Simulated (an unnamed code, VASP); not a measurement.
# MoS2: VASP beside the unnamed code, part 2 of 2

Wanted: the spread between two codes on one cell, functional and k mesh. The cell is taken from a series of runs on this material, whose earlier steps may have relaxed, scaled, displaced or heated it; both programs get it as it stands.

VASP 6.6.1 and the unnamed code.

So far: The starting structure; VASP: zone-centre phonons, PBEsol with D3(BJ).

## 3. The unnamed code: zone-centre phonons, PBEsol with D3(BJ)

Level of this step: the unnamed code beside VASP: Kohn-Sham DFT, plane waves, PBEsol with D3(BJ) (unnamed code).

The unnamed code runs on its PAW soft_1 files.

The same cell, functional and mesh now go to the unnamed code, which takes its cutoff from its data sets.

The input, input.yaml:

```yaml
crystal:
  lattice:
    - [3.1352907355, 0.0, 0.0]
    - [-1.5676453678, 2.7152414252, 0.0]
    - [0.0, 0.0, 12.2051768737]
  atoms:
    - { symbol: S, position: [0.3333333333, 0.6666666667, 0.62216324] }
    - { symbol: S, position: [0.6666666667, 0.3333333333, 0.12216324] }
    - { symbol: S, position: [0.3333333333, 0.6666666667, 0.87783676] }
    - { symbol: S, position: [0.6666666667, 0.3333333333, 0.37783676] }
    - { symbol: Mo, position: [0.3333333333, 0.6666666667, 0.25] }
    - { symbol: Mo, position: [0.6666666667, 0.3333333333, 0.75] }
kpoints:
  mp_grid: { grid: [15, 15, 4] }
hamiltonian:
  xc: pbesol
  dispersion: d3bj
  pseudopotentials: { kind: paw, paw: { folder: soft_1 }, xc_functional: pbe }
scf:
  occupations: { method: fixed }
output:
  eigenvalues: true
phonons:
  method: dfpt
  dielectric: true
  rigid_motions: translations
```

Started as:

```
> dft run input.yaml --threads 8 --pin off --max-ram 16384MiB --backend cpu --events-out ev --progress --plain --runs-dir out
```

Numbers of over 12 decimals in the logs are rounded to 6 here.

What it wrote:

```text
Engine: dft, aarch64-unknown-linux-gnu
Pseudopotentials: kind: paw
Pseudopotential: S, paw, valence charge 6, recommended cutoff 420 eV (normal), soft_1/S.paw
Pseudopotential: Mo, paw, valence charge 14, recommended cutoff 420 eV (normal), soft_1/Mo.paw
Functional definition: PBEsol
  exchange = pbesol_x
  correlation = pbesol_c
Crystal: 6 atoms, lattice volume = 103.904 Å³
Basis set: ecut = 420 eV, 2009 PW (Γ), exchange–correlation on 48×48×180 points (8 copies of the dense FFT grid, shifted against one another)
Bands: 32, of which v1, the nominal top of the filled ones, is band 26 counted from 1 (25 counted from 0)
Symmetry: 24 space group operations
k-points: 248 of 900 (irreducible under 2 space group operations, time reversal used)
Non-local potential: S, projectors of the file, l = 0: 2, l = 1: 2, l = 2: 1
Non-local potential: Mo, projectors of the file, l = 0: 3, l = 1: 2, l = 2: 2, l = 3: 1
PAW form: soft (Blöchl's): semilocal exchange-correlation on the pseudo side does not see the compensation charge
PAW frozen core: S, regenerated for the run's functional, and the local potential with it (the file was generated under x = pbe(κ = 0.804, μ = 0.219515), c = pbe(β = 0.066725))
PAW frozen core: Mo, regenerated for the run's functional, and the local potential with it (the file was generated under x = pbe(κ = 0.804, μ = 0.219515), c = pbe(β = 0.066725))
PAW one-centre angular grid: S, 110 points (default); XC on 64 Gauss nodes
PAW one-centre angular grid: Mo, 590 points (default); XC on 64 Gauss nodes
Initial density: superposition of atomic densities (chi_scale 0.1, normalization cell, long waves kept (reshape's long-wave potential 0.07 eV rms))
Initial wavefunctions: pseudopotential atomic-orbital guess
Functional: x = pbesol(κ = 0.804, μ = 0.123457), c = pbesol(β = 0.046)
SCF iter   1: F=—  HF=-13344.297627 eV  |F-HF|=—  |Δ(HF+E_count)|=         —  Δρ=6.07e-2  dr2=4.84e0  ethr=3.10e-3  ⟨swp⟩=5.2  Hψ=34671  notcnv=0  defer=702
preconditioner: auto → Resta (q_TF=auto, 2.431 Å⁻¹)  ε∞=8.0  [insulator: Δε(μ)=0.722 eV  Ē_g=8.288 eV  n_scr=26 (ndim 8)  ℏωp=21.9 eV  f_vac=0.000  ε∞_Penn≈8.0]
SCF iter   2: F=—  HF=-13343.079076 eV  |F-HF|=—  |Δ(HF+E_count)|=    1.22e0  Δρ=2.69e-2  dr2=1.73e0  ethr=3.10e-3  ⟨swp⟩=3.4  Hψ=18355  notcnv=0  defer=565
SCF iter   3: F=—  HF=-13342.742268 eV  |F-HF|=—  |Δ(HF+E_count)|=   3.37e-1  Δρ=1.43e-2  dr2=2.91e-1  ethr=3.10e-3  ⟨swp⟩=2.0  Hψ=10462  notcnv=0  defer=815
SCF iter   4: F=—  HF=-13342.662568 eV  |F-HF|=—  |Δ(HF+E_count)|=   7.97e-2  Δρ=2.96e-3  dr2=1.58e-2  ethr=5.59e-4  ⟨swp⟩=2.5  Hψ=13708  notcnv=0  defer=930
SCF iter   5: F=—  HF=-13342.662396 eV  |F-HF|=—  |Δ(HF+E_count)|=   1.72e-4  Δρ=8.18e-4  dr2=1.09e-3  ethr=3.03e-5  ⟨swp⟩=2.7  Hψ=12565  notcnv=0  defer=987
SCF iter   6: F=—  HF=-13342.662709 eV  |F-HF|=—  |Δ(HF+E_count)|=   3.14e-4  Δρ=3.35e-4  dr2=1.52e-4  ethr=2.10e-6  ⟨swp⟩=2.3  Hψ=14420  notcnv=0  defer=990
SCF iter   7: F=—  HF=-13342.662704 eV  |F-HF|=—  |Δ(HF+E_count)|=   5.48e-6  Δρ=3.52e-5  dr2=1.74e-6  ethr=2.93e-7  ⟨swp⟩=2.1  Hψ=11443  notcnv=0  defer=932
SCF iter   8: F=—  HF=-13342.662708 eV  |F-HF|=—  |Δ(HF+E_count)|=   3.87e-6  Δρ=9.28e-6  dr2=1.12e-7  ethr=3.34e-9  ⟨swp⟩=3.0  Hψ=17983  notcnv=0  defer=764
SCF iter   9: F=—  HF=-13342.662708 eV  |F-HF|=—  |Δ(HF+E_count)|=   8.03e-8  Δρ=1.75e-6  dr2=3.94e-9  ethr=2.15e-10  ⟨swp⟩=2.0  Hψ=11534  notcnv=0  defer=765
SCF iter  10: F=—  HF=-13342.662708 eV  |F-HF|=—  |Δ(HF+E_count)|=   2.73e-9  Δρ=3.71e-7  dr2=2.71e-10  ethr=7.57e-12  ⟨swp⟩=3.1  Hψ=17341  notcnv=0  defer=765
SCF iter  11: F=-13342.662708 eV  HF=-13342.662708 eV  |F-HF|=1.82e-12  |Δ(HF+E_count)|=  9.09e-12  Δρ=1.06e-7  dr2=1.53e-11  ethr=1.00e-12  ⟨swp⟩=15.7  Hψ=56002  notcnv=0
SCF 1 converged in 11 iterations: F = -13342.662708 eV  dr2 = 1.53e-11
  greatest PAW one-centre occupation: 0.999 electrons in one spin orbital (limit 2), on the Mo atom at site 5 (counted from 0), in its partial waves of l = 0
NSCF: frozen V_eff on 4 k-points
DFPT response loops at Γ: preconditioner auto → Resta (q_TF=auto, 2.431 Å⁻¹)  ε∞=8.4 (no band partly filled); β = 1.00, the filter's whole step (`scf.mixing.beta` (0.50) is not read by the response loops at its default; to damp them type it under 1.00, their step now; it binds the ground state too); Broyden in place of MSR1
── the response to a field inside a basis, on 16×16×4 k-points: an SCF that follows is theirs, and a resumed run solves both again ──
Bands: 27, of which v1, the nominal top of the filled ones, is band 26 counted from 1 (25 counted from 0)
k-points: 144 of 1024 (irreducible under 8 space group operations)
Initial density: handed on by an earlier stage of this run
Initial wavefunctions: pseudopotential atomic-orbital guess (no wavefunctions were taken with the density)
Eigensolver: Dense (144 Hₖ)
SCF iter   1: F=—  HF=-13342.612500 eV  |F-HF|=—  |Δ(HF+E_count)|=         —  Δρ=2.02e-4  dr2=1.01e-5  ethr=1.00e-1
preconditioner: auto → Resta (q_TF=auto, 2.431 Å⁻¹)  ε∞=10.2  [insulator: Δε(μ)=0.881 eV  Ē_g=7.199 eV  n_scr=26 (ndim 8)  ℏωp=21.9 eV  f_vac=0.009  ε∞_Penn≈10.2]
SCF iter   2: F=—  HF=-13342.612504 eV  |F-HF|=—  |Δ(HF+E_count)|=   4.54e-6  Δρ=1.11e-4  dr2=3.37e-6  ethr=1.95e-8
SCF iter   3: F=—  HF=-13342.612506 eV  |F-HF|=—  |Δ(HF+E_count)|=   1.99e-6  Δρ=1.12e-5  dr2=3.05e-7  ethr=6.48e-9
SCF iter   4: F=-13342.612506 eV  HF=-13342.612506 eV  |F-HF|=7.51e-10  |Δ(HF+E_count)|=   3.21e-8  Δρ=5.64e-6  dr2=2.34e-8  ethr=5.86e-10
SCF 1 converged in 4 iterations: F = -13342.612506 eV  dr2 = 2.34e-8
  greatest PAW one-centre occupation: 0.999 electrons in one spin orbital (limit 2), on the Mo atom at site 4 (counted from 0), in its partial waves of l = 0
DFPT response loops at Γ: preconditioner auto → Resta (q_TF=auto, 2.431 Å⁻¹)  ε∞=8.3 (no band partly filled); β = 1.00, the filter's whole step (`scf.mixing.beta` (0.50) is not read by the response loops at its default; to damp them type it under 1.00, their step now; it binds the ground state too); Broyden in place of MSR1
SCF converged after 11 iterations
Free energy (F): -13342.662708 eV
Harris-Foulkes:  -13342.662708 eV  (|F-HF|=1.82e-12)
Internal energy: -13342.662708 eV  (E = F + TS)
E sigma→0 (E₀):  -13342.662708 eV
Fermi energy:    11.322833 eV
--- Per-component energies (eV) ---
  E_band       = -292.497769
  E_kinetic    = 1270.844663
  E_local      = -3848.597650  (includes V_loc(G=0)·N_el)
  E_nonlocal   = 438.354621
  E_hartree    = 1489.180242
  E_xc         = -704.628303
  E_vxc        = -771.677408  (∫ρ·V_xc dr)
  E_paw        = -8677.327791  (= ΣΔE_a)
  E_vpaw       = -359.782562  (= ΣTr[D̂ρ^β])
  E_aug_tail   = 0.000082  (compensation charges beyond the density's cutoff)
  E_ewald      = -3308.887609
  E_disp       = -2.267360  (pairwise vdW)
  E_core_change = 0.666397  (= ΣΔE_core)
  E_smearing   = -0.000000  (= −TS)
  E_closure    = -0.000000  (closes the sum)
  Σ components = -13342.662708   (vs F -13342.662708, Δ=0.00e0)
--- Band table (eV; the first three rows and the last of 248) ---
  k-point 0: bands = [... 22 lower, 9.1805, 10.0172, 10.1458, 11.3228, 13.4870, 13.4870, 13.5164, 13.5164, ... 2 higher]
  k-point 1: bands = [... 22 lower, 9.1731, 9.3754, 10.6494, 11.2541, 13.4875, 13.4875, 13.5053, 13.5053, ... 2 higher]
  k-point 2: bands = [... 22 lower, 9.1552, 9.1552, 11.0368, 11.0368, 13.4921, 13.4921, 13.4921, 13.4921, ... 2 higher]
  k-point 247: bands = [... 22 lower, 8.9495, 9.1854, 9.9528, 10.0144, 12.5286, 13.0736, 13.4147, 13.4410, ... 2 higher]
--- Phonons (Γ-DFPT): 4 representative perturbations + reference, on 248 of 900 k-points (Σ response iterations 12) ---
  k mesh reduced under 2 symmetry operations, with k and −k counted as one. Each operation leaves every solved perturbation unchanged. A smaller set is not considered because the run solves the response to a homogeneous field
  ASR residual: 7.691e-5 → 0.000e0 eV/Å²; symmetrization residual: 8.769e-6 eV/Å²
  pairwise dispersion correction: d3bj (s6 = 1.0, s8 = 2.9491, a1 = 0.4466, a2_bohr = 6.1742), with the weights of each atom's references fixed at the reference crystal's, and the forces and stress that the weights' published response gives there kept as a pressure on the atom's counted neighbours (hamiltonian.dispersion)
  ASR residual per site (eV/Å²): 5.13e-5 5.13e-5 5.13e-5 5.13e-5 7.69e-5 7.69e-5
  Γ frequencies (cm⁻¹): 0.00 0.00 0.00 32.79 32.79 47.86 285.29 285.29 287.65 287.65 385.22 385.22 385.55 385.55 405.58 410.02 467.91 471.38
  ε∞ (high-frequency dielectric tensor):
       15.286658     0.000000    -0.000000
        0.000000    15.286658    -0.000000
       -0.000000    -0.000000     6.976927
  ε⁰ (static dielectric tensor: ions relaxed, cell fixed):
       15.496117     0.000000    -0.000000
        0.000000    15.496117    -0.000000
       -0.000000    -0.000000     7.041032
  ε⁰ − ε∞ (ionic part):
        0.209458     0.000000     0.000000
        0.000000     0.209458    -0.000000
        0.000000    -0.000000     0.064105
  softest optical mode at Γ: 32.79 cm⁻¹; the repairs (sum rule, projections) moved no ω² at Γ by more than (1.33 cm⁻¹)²
  Born effective charges Z* (e; rows j = field, columns β = displacement):
    site 0:
         0.56202    0.00000   -0.00000
         0.00000    0.56202    0.00000
        -0.00000    0.00000    0.37734
    site 1:
         0.56202    0.00000    0.00000
         0.00000    0.56202   -0.00000
         0.00000   -0.00000    0.37734
    site 2:
         0.56202    0.00000    0.00000
         0.00000    0.56202   -0.00000
         0.00000   -0.00000    0.37734
    site 3:
         0.56202    0.00000   -0.00000
         0.00000    0.56202    0.00000
        -0.00000    0.00000    0.37734
    site 4:
        -1.12403   -0.00000   -0.00000
        -0.00000   -1.12403    0.00000
         0.00000    0.00000   -0.75468
    site 5:
[...]
Z* charge neutrality: 7.518e-3 e pre-enforcement
  solved inside a basis spanned on kpoints, on 16×16×4 k-points, its susceptibility summed on 20×20×4: ε∞ is read to err by 7.1e-2, Z* by 1.7e-2 e (field_mesh: kpoints solves on kpoints); Z* is corrected for what the basis lacks
  optical modes at Γ without the LO–TO term, one row a degenerate level:
      ω (cm⁻¹)  modes    IR ((D/Å)²/amu)
[...]
optical modes at Γ + LO–TO along q̂ = [1.0000, 0.0000, 0.0000]:
      ω (cm⁻¹)  modes    IR ((D/Å)²/amu)
[...]
optical modes at Γ + LO–TO along q̂ = [0.0000, 1.0000, 0.0000]:
      ω (cm⁻¹)  modes    IR ((D/Å)²/amu)
[...]
optical modes at Γ + LO–TO along q̂ = [0.0000, 0.0000, 1.0000]:
      ω (cm⁻¹)  modes    IR ((D/Å)²/amu)
[...]
285.29      2             0.0000
        287.65      2             0.0000
        385.22      2             0.0000
        385.55      2             3.0336
        405.58      1             0.0000
        410.02      1             0.0000
        470.06      1             0.6837
        471.38      1             0.0000
```

The job ended after 1.8 min (8 threads of Arm Neoverse V2, shared host; peak memory 3.3 GiB).

The column dr2 measures how far the density is from self-consistency, as an energy; F and HF (Harris–Foulkes) agree once it is small.

## 4. Differences

Known differences besides the potentials themselves: fixed occupations in the unnamed code, narrow Gaussian smearing in VASP; the cutoff is 420 eV in the unnamed code and 500 eV in VASP; the unnamed code makes its cores anew for this functional, VASP keeps those of its PBE data sets; the unnamed code takes the dispersion share of the force constants at frozen C6 weights, VASP differentiates the full forces; VASP uses finite displacements, the unnamed code perturbation theory. Total energies have different zeros and are not compared.

Both answers:

| quantity | unnamed code | VASP | difference |
| --- | --- | --- | --- |
| optical mode 1 to 2 (cm⁻¹) | 32.8 | 32.6 | +0.2 |
| optical mode 3 (cm⁻¹) | 47.9 | 47.6 | +0.2 |
| optical mode 4 to 5 (cm⁻¹) | 285.3 | 284.9 | +0.15 % |
| optical mode 6 to 7 (cm⁻¹) | 287.6 | 287.3 | +0.14 % |
| optical mode 8 to 9 (cm⁻¹) | 385.2 | 384.9 | +0.08 % |
| optical mode 10 to 11 (cm⁻¹) | 385.6 | 385.2 | +0.08 % |
| optical mode 12 (cm⁻¹) | 405.6 | 404.9 | +0.17 % |
| optical mode 13 (cm⁻¹) | 410.0 | 409.5 | +0.13 % |
| optical mode 14 (cm⁻¹) | 467.9 | 467.9 | -0.01 % |
| optical mode 15 (cm⁻¹) | 471.4 | 471.3 | +0.02 % |

Modes are paired by rising frequency, not by their patterns, so a pair may set unlike modes beside each other; they are those without the splitting of longitudinal modes.

## 5. Summary of results

- r.m.s. difference of the optical zone-centre modes, each program's sorted by frequency (zone-centre phonons, PBEsol with D3(BJ)): 0.36 cm⁻¹

**Reading.** The r.m.s. difference of the optical zone-centre modes, each program's sorted by frequency is 0.36 cm⁻¹ (zone-centre phonons, PBEsol with D3(BJ)). How closely two codes agree says nothing of how well the functional describes the real material.

[Lines on the potential files, build, host, timing and source positions are cut from VASP's logs without a mark.]

[Logs are printed without paths, hosts, clocks, repeated set-up lines and the standing remarks that a program may print on its own settings, such as how far it seeks lower states.]

[Hosts, paths, dates, database ids (printed as entryN), source tags and the programs' standing remarks are cut or masked in the printed files.]

[VASP runs that did not converge can be left out without a line of their own.]
